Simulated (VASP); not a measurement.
# Ti3Zn (I4/mmm) in VASP: further runs

Runs on Ti3Zn. Level: PBEsol. Tasks: single point.

All numbers are computed with VASP 6.6.1; they aren't measurements. Logs are shortened: lines on timing, memory, paths and dates and some standing lists are left out, and cuts for length are marked.

### Step 1. The cell of the first run

Symmetry: I4/mmm, No. 139, tetragonal system. Conventional cell: a = 3.978 Å, b = 3.978 Å, c = 8.493 Å, α = 90.00°, β = 90.00°, γ = 90.00°. Ti (site symmetry -4m2) has 8 Ti at 2.81 to 2.91 Å and 4 Zn at 2.91 Å within 3.7 Å. Within 3.7 Å of Ti (site symmetry 4/mmm) lie 4 Zn at 2.81 Å and 8 Ti at 2.91 Å. Within 3.7 Å of Zn (site symmetry 4/mmm) lie 12 Ti at 2.81 to 2.91 Å.

### Step 2. Single point, PBEsol

INCAR reads:

```
PREC = Accurate
ENCUT = 520
EDIFF = 1E-6
ISMEAR = -1
SIGMA = 0.05
LREAL = False
LASPH = True
NELM = 100
ALGO = Normal
ISIF = 2
LWAVE = False
LCHARG = True
GGA = PS
LELF = True
LVHAR = True
NBANDS = 32
```

KPOINTS reads:

```
regular mesh
0
Gamma
  8 8 8
```

POSCAR reads:

```
Ti3Zn
1.0
   -1.9891621997      1.9891621997      4.2465573383
    1.9891621997     -1.9891621997      4.2465573383
    1.9891621997      1.9891621997     -4.2465573383
Ti Zn
3 1
Direct
    0.7500000000      0.2500000000      0.5000000000
    0.2500000000      0.7500000000      0.5000000000
    0.5000000000      0.5000000000      0.0000000000
    0.0000000000      0.0000000000      0.0000000000
```

Potentials or basis: VASP PAW PBE potentials, release 64 (Ti_sv, Zn).

The run is started by

```sh
$ cat potpaw_PBE.64/Ti_sv/POTCAR potpaw_PBE.64/Zn/POTCAR > POTCAR
$ mpirun -np 1 vasp_std > vasp.out
```

OUTCAR:

```text
PREC = Accurate
   ENCUT = 520
   EDIFF = 1E-6
   ISMEAR = -1
   LREAL = False
   LASPH = True
   NELM = 100
   ISIF = 2
   GGA = PS

 ion  position               nearest neighbor table
   1  0.750  0.250  0.500-   2 2.81   2 2.81   2 2.81   2 2.81   4 2.91   3 2.91   4 2.91   4 2.91
                             3 2.91   3 2.91   4 2.91   3 2.91
   2  0.250  0.750  0.500-   1 2.81   1 2.81   1 2.81   1 2.81   4 2.91   3 2.91   4 2.91   3 2.91
                             4 2.91   4 2.91   3 2.91   3 2.91
   3  0.500  0.500  0.000-   4 2.81   4 2.81   4 2.81   4 2.81   2 2.91   1 2.91   2 2.91   1 2.91
                             2 2.91   2 2.91   1 2.91   1 2.91
   4  0.000  0.000  0.000-   3 2.81   3 2.81   3 2.81   3 2.81   2 2.91   1 2.91   2 2.91   2 2.91
                             1 2.91   1 2.91   2 2.91   1 2.91

  LATTYP: Found a body centered tetragonal cell.
 ALAT       =     3.9783243994
 C/A-ratio  =     2.1348471929

  Lattice vectors:

 A1 = (  -1.9891621997,   1.9891621997,   4.2465573383)
 A2 = (   1.9891621997,  -1.9891621997,   4.2465573383)
 A3 = (   1.9891621997,   1.9891621997,  -4.2465573383)

Analysis of symmetry for initial positions (statically):
=====================================================================
 Subroutine PRICEL returns:
 Original cell was already a primitive cell.

 Routine SETGRP: Setting up the symmetry group for a
 body centered tetragonal supercell.

 Subroutine GETGRP returns: Found 16 space group operations
 (whereof 16 operations were pure point group operations)
 out of a pool of 16 trial point group operations.

The static configuration has the point symmetry D_4h.

Analysis of symmetry for dynamics (positions and initial velocities):
=====================================================================
 Subroutine PRICEL returns:
 Original cell was already a primitive cell.

 Routine SETGRP: Setting up the symmetry group for a
 body centered tetragonal supercell.

 Subroutine GETGRP returns: Found 16 space group operations
 (whereof 16 operations were pure point group operations)
 out of a pool of 16 trial point group operations.

The dynamic configuration has the point symmetry D_4h.

 Subroutine INISYM returns: Found 16 space group operations
 (whereof 16 operations are pure point group operations),
 and found     1 'primitive' translations

----------------------------------------------------------------------------------------

                                     Primitive cell

  volume of cell :      67.2105

  direct lattice vectors                    reciprocal lattice vectors
    -1.989162200  1.989162200  4.246557338     0.000000000  0.251362106  0.117742435
     1.989162200 -1.989162200  4.246557338     0.251362106  0.000000000  0.117742435
     1.989162200  1.989162200 -4.246557338     0.251362106  0.251362106  0.000000000

  length of vectors
     5.093798361  5.093798361  5.093798361     0.277571953  0.277571953  0.355479700

  position of ions in fractional coordinates (direct lattice)
     0.750000000  0.250000000  0.500000000
     0.250000000  0.750000000  0.500000000
     0.500000000  0.500000000  0.000000000
     0.000000000  0.000000000  0.000000000

  ion indices of the primitive-cell ions
   primitive index   ion index
                 1           1
                 2           2
                 3           3
                 4           4

----------------------------------------------------------------------------------------

 KPOINTS: regular mesh

Automatic generation of k-mesh.
 Grid dimensions read from file:
 generate k-points for:    8    8    8

 Generating k-lattice:

  Cartesian coordinates                     Fractional coordinates (reciprocal lattice)
     0.000000000  0.031420263  0.014717804     0.125000000  0.000000000 -0.000000000
     0.031420263  0.000000000  0.014717804     0.000000000  0.125000000 -0.000000000
     0.031420263  0.031420263  0.000000000     0.000000000  0.000000000  0.125000000

  Length of vectors
     0.034696494  0.034696494  0.044434962

  Shift w.r.t. Gamma in fractional coordinates (k-lattice)
     0.000000000  0.000000000  0.000000000

 Subroutine IBZKPT returns following result:
 ===========================================

 Found     59 irreducible k-points:

 Following reciprocal coordinates:
            Coordinates               Weight
  0.000000  0.000000  0.000000      1.000000
  0.125000  0.000000 -0.000000      8.000000
  0.250000  0.000000 -0.000000      8.000000
  0.375000  0.000000 -0.000000      8.000000
  0.500000  0.000000 -0.000000      4.000000
  0.125000  0.125000 -0.000000      8.000000
[... 16 lines left out ...]
  0.250000  0.125000  0.125000     16.000000
  0.375000  0.125000  0.125000      8.000000
 [... further k-points ...]
   k-points           NKPTS =     59   k-points in BZ     NKDIM =     59   number of bands    NBANDS=     32
   number of dos      NEDOS =    301   number of ions     NIONS =      4
   total plane-waves  NPLWV =  64000
   dimension x,y,z NGX =    40 NGY =   40 NGZ =   40
   dimension x,y,z NGXF=    80 NGYF=   80 NGZF=   80
   ions per type =               3   1
   NGX,Y,Z   is equivalent  to a cutoff of  13.05, 13.05, 13.05 a.u.
   NGXF,Y,Z  is equivalent  to a cutoff of  26.11, 26.11, 26.11 a.u.
 SYSTEM =  unknown system
   PREC   = accura    normal or accurate (medium, high low for compatibility)
   ISTART =      0    job   : 0-new  1-cont  2-samecut
   ICHARG =      2    charge: 1-file 2-atom 10-const
   ISPIN  =      1    spin polarized calculation?
   LNONCOLLINEAR =      F non collinear calculations
   LSORBIT =      F    spin-orbit coupling
   LASPH  =      T    aspherical Exc in radial PAW
   ENCUT  =  520.0 eV  38.22 Ry    6.18 a.u.   9.47  9.47  9.47*2*pi/ulx,y,z
   NELM   =    100;   NELMIN=  2; NELMDL= -5     # of ELM steps
   EDIFF  = 0.1E-05   stopping-criterion for ELM
   LREAL  =      F    real-space projection
   EDIFFG = 0.1E-04   stopping-criterion for IOM
   NSW    =      0    number of steps for IOM
   IBRION =     -1    ionic relax: 0-MD 1-quasi-New 2-CG
   NFREE  =      0    steps in history (QN), initial steepest desc. (CG)
   ISIF   =      2    stress and relaxation
   ISYM   =      2    0-nonsym 1-usesym 2-fastsym
   POTIM  = 0.5000    time-step for ionic-motion
   TEBEG  =    0.0;   TEEND  =   0.0 temperature during run
   PSTRESS=    0.0 pullay stress
   NELECT =      48.0000    total number of electrons
   NUPDOWN=      -1.0000    fix difference up-down
   EMIN   =  10.00;   EMAX   =-10.00  energy-range for DOS
   EFERMI =   0.00;   METHOD = LEGACY
   ISMEAR =    -1;   SIGMA  =   0.05  broadening in eV -4-tet -1-fermi 0-gaus
   EFERMI_NEDOS =   21; number of points for ismear=-14 and -15
   IALGO  =     38    algorithm
   IMIX   =      4    mixing-type and parameters
     AMIX     =   0.40;   BMIX     =  1.00
     AMIX_MAG =   1.60;   BMIX_MAG =  1.00
  volume/ion in A,a.u.               =      16.80       113.39
  Fermi-wavevector in a.u.,A,eV,Ry     =   1.463332  2.765296 29.134695  2.141340
  Thomas-Fermi vector in A             =   2.579439
   LORBIT       =      0    0 simple, 1 ext, 2 COOP (PROOUT), +10 PAW based schemes
   GGA     = PS    functional components
   LHFCALC =     F    Hartree Fock is set to
   AEXX    =    0.0000 exact exchange contribution
   IVDW    =     0    specifies the selected vdW correction
   LEPSILON=     F    determine dielectric tensor
   LRPA    =     F    only Hartree local field effects (RPA)
 non-spin polarized calculation
  energy-cutoff  :      520.00
  volume of cell :       67.21
 maximum number of plane-waves:      1844
 NGX is ok and might be reduce to    40
   NGX = 19   NGY = 19   NGZ = 19

 number of electron      48.0000006 magnetization

 Free energy of the ion-electron system (eV)
  ---------------------------------------------------
  ext. energy  EPLUGINS =         0.00000000
  ---------------------------------------------------
  free energy    TOTEN  =       -26.99349778 eV

  energy without entropy =      -26.96032193  energy(sigma->0) =      -26.97690985

 E-fermi :   6.6885     XC(G=0): -11.6572

 val. band max:        6.6881230369   @ k =   0.5000   0.2500   0.1250
 cond. band min:       6.6926889443   @ k =   0.2500   0.2500  -0.0000
 fundamental gap:      0.0045659074
 Fermi energy:         6.6885446176

 k-point     1 :       0.0000    0.0000    0.0000
  band No.  band energies     occupation
      1     -49.7385      2.00000
      2     -49.6231      2.00000
      3     -49.5634      2.00000
      4     -26.2548      2.00000
      5     -26.1750      2.00000
      6     -26.1750      2.00000
[... 24 lines left out ...]
     31       9.5580      0.00000
     32       9.5580      0.00000

 k-point     2 :       0.1250    0.0000   -0.0000
  band No.  band energies     occupation
      1     -49.7329      2.00000
      2     -49.6240      2.00000
      3     -49.5679      2.00000
      4     -26.2509      2.00000
      5     -26.1670      2.00000
      6     -26.1644      2.00000
[... 24 lines left out ...]
     31       9.4454      0.00000
     32       9.9031      0.00000

 k-point     3 :       0.2500    0.0000   -0.0000
  band No.  band energies     occupation
      1     -49.7178      2.00000
      2     -49.6260      2.00000
      3     -49.5806      2.00000
      4     -26.2303      2.00000
      5     -26.1696      2.00000
      6     -26.1500      2.00000
[... 24 lines left out ...]
     31       9.2028      0.00000
     32       9.5769      0.00000

 k-point     4 :       0.3750    0.0000   -0.0000
  band No.  band energies     occupation
      1     -49.6995      2.00000
      2     -49.6262      2.00000
      3     -49.5984      2.00000
      4     -26.2144      2.00000
      5     -26.1580      2.00000
      6     -26.1376      2.00000
[... 654 lines left out ...]
     31       9.2194      0.00000
     32       9.3243      0.00000

 k-point    23 :       0.2500    0.1250    0.1250
  band No.  band energies     occupation
      1     -49.6911      2.00000
      2     -49.6261      2.00000
      3     -49.6060      2.00000
      4     -26.2773      2.00000
      5     -26.1961      2.00000
      6     -26.1818      2.00000
[... 24 lines left out ...]
     31       9.1345      0.00000
     32       9.4221      0.00000

 k-point    24 :       0.3750    0.1250    0.1250
  band No.  band energies     occupation
      1     -49.6844      2.00000
      2     -49.6227      2.00000
      3     -49.6159      2.00000
      4     -26.2619      2.00000
      5     -26.2009      2.00000
      6     -26.1977      2.00000
[... 24 lines left out ...]
     31       9.0932      0.00000
     32       9.3528      0.00000

 [... further k-points ...]

------------------------ aborting loop because EDIFF is reached ----------------------------------------

  FORCE on cell =-STRESS in cart. coord.  units (eV):
  Direction    XX          YY          ZZ          XY          YZ          ZX
  --------------------------------------------------------------------------------------
  -------------------------------------------------------------------------------------
  Total       -3.1409657     -3.1409657     -3.4694102      0.0000000      0.0000000     -0.0000000
  in kB      -74.8749236    -74.8749236    -82.7044463      0.0000000      0.0000000     -0.0000000
  external PRESSURE =     -77.4847645 kB  Pullay stress =       0.0000000 kB

 VOLUME and BASIS-vectors are now :
 -----------------------------------------------------------------------------
  energy-cutoff  :      520.00
  volume of cell :       67.21
      direct lattice vectors                 reciprocal lattice vectors
    -1.989162200  1.989162200  4.246557338     0.000000000  0.251362106  0.117742435
     1.989162200 -1.989162200  4.246557338     0.251362106  0.000000000  0.117742435
     1.989162200  1.989162200 -4.246557338     0.251362106  0.251362106  0.000000000

 POSITION                                       TOTAL-FORCE (eV/Angst)
 -----------------------------------------------------------------------------------
      0.00000      1.98916      2.12328        -0.000000      0.000000      0.000000
      1.98916      0.00000      2.12328         0.000000      0.000000     -0.000000
      0.00000      0.00000      4.24656        -0.000000     -0.000000     -0.000000
      0.00000      0.00000      0.00000        -0.000000     -0.000000     -0.000000
 -----------------------------------------------------------------------------------
    total drift:                               -0.000000     -0.000000      0.000000

  FREE ENERGIE OF THE ION-ELECTRON SYSTEM (eV)
  ---------------------------------------------------
  free  energy   TOTEN  =       -26.9934977761 eV

  energy  without entropy=      -26.9603219289  energy(sigma->0) =      -26.97690985
```

It took 3.1 min on 1 thread of Intel Xeon Platinum 8259CL at 2.50GHz (Skylake/Cascade Lake), shared host; peak memory 0.3 GiB.

Results:

```
Free energy            : -26.9935 eV
Pressure               : -7.7 GPa
Band gap on the k mesh : zero (bands 24 and 25 overlap by 0.34 eV)
```

Stress tensor (GPa, compression positive):
```
-7.49  0.00  0.00
 0.00 -7.49  0.00
 0.00  0.00 -8.27
```

Levels at points of the mesh, in eV from the Fermi level:
```csv
k point,band 21,band 22,band 23,band 24,band 25,band 26,band 27,band 28
"(0.00, 0.00, 0.00)",-0.81,-0.66,-0.66,0.22,0.51,0.51,1.34,1.95
"(0.50, 0.00, 0.00)",-0.89,-0.77,-0.54,-0.25,0.81,0.87,1.03,1.30
"(0.50, 0.50, 0.00)",-1.37,-0.96,-0.38,-0.06,0.46,0.48,0.75,1.36
"(0.50, 0.50, 0.50)",-0.83,-0.74,-0.74,-0.62,0.77,1.57,1.97,1.97
```

Caveat: the cell stands under tension; the PAW data sets were made with another functional, which shifts forces and pressure a little.

### Step 3. Single point, PBEsol

This run uses another cell than the first one, of 17.29 Å³/atom.

INCAR reads:

```
SYSTEM = Ti3Zn
PREC = Accurate ; ENCUT = 520
EDIFF = 1E-6 ; ISMEAR = -1
SIGMA = 0.05 ; LREAL = .FALSE.
LASPH = .TRUE. ; NELM = 100
ALGO = Normal ; ISIF = 2
LWAVE = .FALSE. ; LCHARG = .FALSE.
GGA = PS ; NBANDS = 32
```

KPOINTS reads:

```
Automatic mesh
0
G
  8 8 8
  0 0 0
```

POSCAR reads:

```
Ti3Zn
1.0
   -2.0081077418      2.0081077418      4.2870031758
    2.0081077418     -2.0081077418      4.2870031758
    2.0081077418      2.0081077418     -4.2870031758
Ti Zn
3 1
Direct
    0.7500000000      0.2500000000      0.5000000000
    0.2500000000      0.7500000000      0.5000000000
    0.5000000000      0.5000000000      0.0000000000
    0.0000000000      0.0000000000      0.0000000000
```

Potentials or basis: VASP PAW PBE potentials, release 64 (Ti_sv, Zn).

The run is started by

```sh
$ cat potpaw_PBE.64/Ti_sv/POTCAR potpaw_PBE.64/Zn/POTCAR > POTCAR
$ mpirun -np 1 vasp_std > vasp.out
```

OUTCAR:

```text
SYSTEM = Ti3Zn
   PREC = Accurate
   ENCUT = 520
   EDIFF = 1E-6
   ISMEAR = -1
   LREAL = .FALSE.
   LASPH = .TRUE.
   NELM = 100
   ISIF = 2
   GGA = PS

 ion  position               nearest neighbor table
   1  0.750  0.250  0.500-   2 2.84   2 2.84   2 2.84   2 2.84   4 2.94   4 2.94   4 2.94   4 2.94

   2  0.250  0.750  0.500-   1 2.84   1 2.84   1 2.84   1 2.84   4 2.94   4 2.94   4 2.94   4 2.94

   3  0.500  0.500  0.000-   4 2.84   4 2.84   4 2.84   4 2.84
[... 1043 lines left out ...]
  Direction    XX          YY          ZZ          XY          YZ          ZX
  --------------------------------------------------------------------------------------
  -------------------------------------------------------------------------------------
  Total       -4.2584879     -4.2584879     -4.5603310      0.0000000     -0.0000000      0.0000000
  in kB      -98.6684229    -98.6684229   -105.6620742      0.0000000     -0.0000000      0.0000000
  external PRESSURE =    -100.9996400 kB  Pullay stress =       0.0000000 kB

 VOLUME and BASIS-vectors are now :
 -----------------------------------------------------------------------------
  energy-cutoff  :      520.00
  volume of cell :       69.15
      direct lattice vectors                 reciprocal lattice vectors
    -2.008107742  2.008107742  4.287003176     0.000000000  0.248990624  0.116631591
     2.008107742 -2.008107742  4.287003176     0.248990624  0.000000000  0.116631591
     2.008107742  2.008107742 -4.287003176     0.248990624  0.248990624  0.000000000

 POSITION                                       TOTAL-FORCE (eV/Angst)
 -----------------------------------------------------------------------------------
      0.00000      2.00811      2.14350        -0.000000      0.000000     -0.000000
      2.00811      0.00000      2.14350         0.000000     -0.000000      0.000000
      0.00000      0.00000      4.28700         0.000000     -0.000000     -0.000000
      0.00000      0.00000      0.00000         0.000000     -0.000000     -0.000000
 -----------------------------------------------------------------------------------
    total drift:                               -0.000000     -0.000000      0.000000

  FREE ENERGIE OF THE ION-ELECTRON SYSTEM (eV)
  ---------------------------------------------------
  free  energy   TOTEN  =       -26.8858699043 eV

  energy  without entropy=      -26.8510918143  energy(sigma->0) =      -26.86848086
```

OSZICAR:

```text
N       E                     dE             d eps       ncg     rms          rms(c)
DAV:   1     0.536841592373E+03    0.53684E+03   -0.24480E+04  3776   0.198E+03
DAV:   2     0.346153075012E+02   -0.50223E+03   -0.48944E+03  3800   0.534E+02
DAV:   3    -0.254468591637E+02   -0.60062E+02   -0.58045E+02  6200   0.162E+02
DAV:   4    -0.305571891268E+02   -0.51103E+01   -0.50087E+01  5496   0.430E+01
DAV:   5    -0.308449011780E+02   -0.28771E+00   -0.28762E+00  5296   0.826E+00    0.148E+01
DAV:   6    -0.268877143360E+02    0.39572E+01   -0.17319E+01  4592   0.356E+01    0.369E+00
DAV:   7    -0.270733410233E+02   -0.18563E+00   -0.20054E+00  5584   0.129E+01    0.450E+00
DAV:   8    -0.268818152309E+02    0.19153E+00   -0.71830E-01  5144   0.562E+00    0.238E+00
DAV:   9    -0.268890609697E+02   -0.72457E-02   -0.20856E-01  4568   0.404E+00    0.397E-01
DAV:  10    -0.268852293452E+02    0.38316E-02   -0.44966E-02  4632   0.177E+00    0.256E-01
DAV:  11    -0.268856016506E+02   -0.37231E-03   -0.41066E-03  5144   0.534E-01    0.158E-01
DAV:  12    -0.268858752959E+02   -0.27365E-03   -0.91061E-04  4904   0.246E-01    0.302E-02
DAV:  13    -0.268858669975E+02    0.82983E-05   -0.93752E-05  5624   0.812E-02    0.223E-02
DAV:  14    -0.268858700579E+02   -0.30604E-05   -0.18531E-05  4600   0.382E-02    0.458E-03
DAV:  15    -0.268858699043E+02    0.15365E-06   -0.38348E-06  3872   0.143E-02
   1 F= -.26885870E+02 E0= -.26868481E+02  d E =-.347781E-01
```

stdout:

```text
POSCAR found type information on POSCAR TiZn
 POSCAR found :  2 types and       4 ions
 scaLAPACK will be used
 -----------------------------------------------------------------------------
|                                                                             |
|                                                                             |
|     You enforced a specific xc type in the INCAR file but a different       |
|     I HOPE YOU KNOW WHAT YOU ARE DOING!                                     |
|                                                                             |
 -----------------------------------------------------------------------------

 LDA part: xc-table for (Slater+PW92), standard interpolation
 POSCAR, INCAR and KPOINTS ok, starting setup
 FFT: planning ... GRIDC
 FFT: planning ... GRID_SOFT
 FFT: planning ... GRID
 WAVECAR not read
 entering main loop
```

Wall time 3 min (1 thread of Intel Xeon Platinum 8259CL at 2.50GHz (Skylake/Cascade Lake), shared host); peak memory 0.3 GiB.

What came out:

```yaml
Free_energy: -26.8859 eV
Pressure: -10.1 GPa
Band_gap_on_the_k_mesh: zero (bands 24 and 25 overlap by 0.33 eV)
```

Stress tensor (GPa, compression positive):
```
 -9.87   0.00   0.00
  0.00  -9.87   0.00
  0.00   0.00 -10.57
```

Caveat: the cell stands under tension; the PAW data sets were made with another functional, which shifts forces and pressure a little.
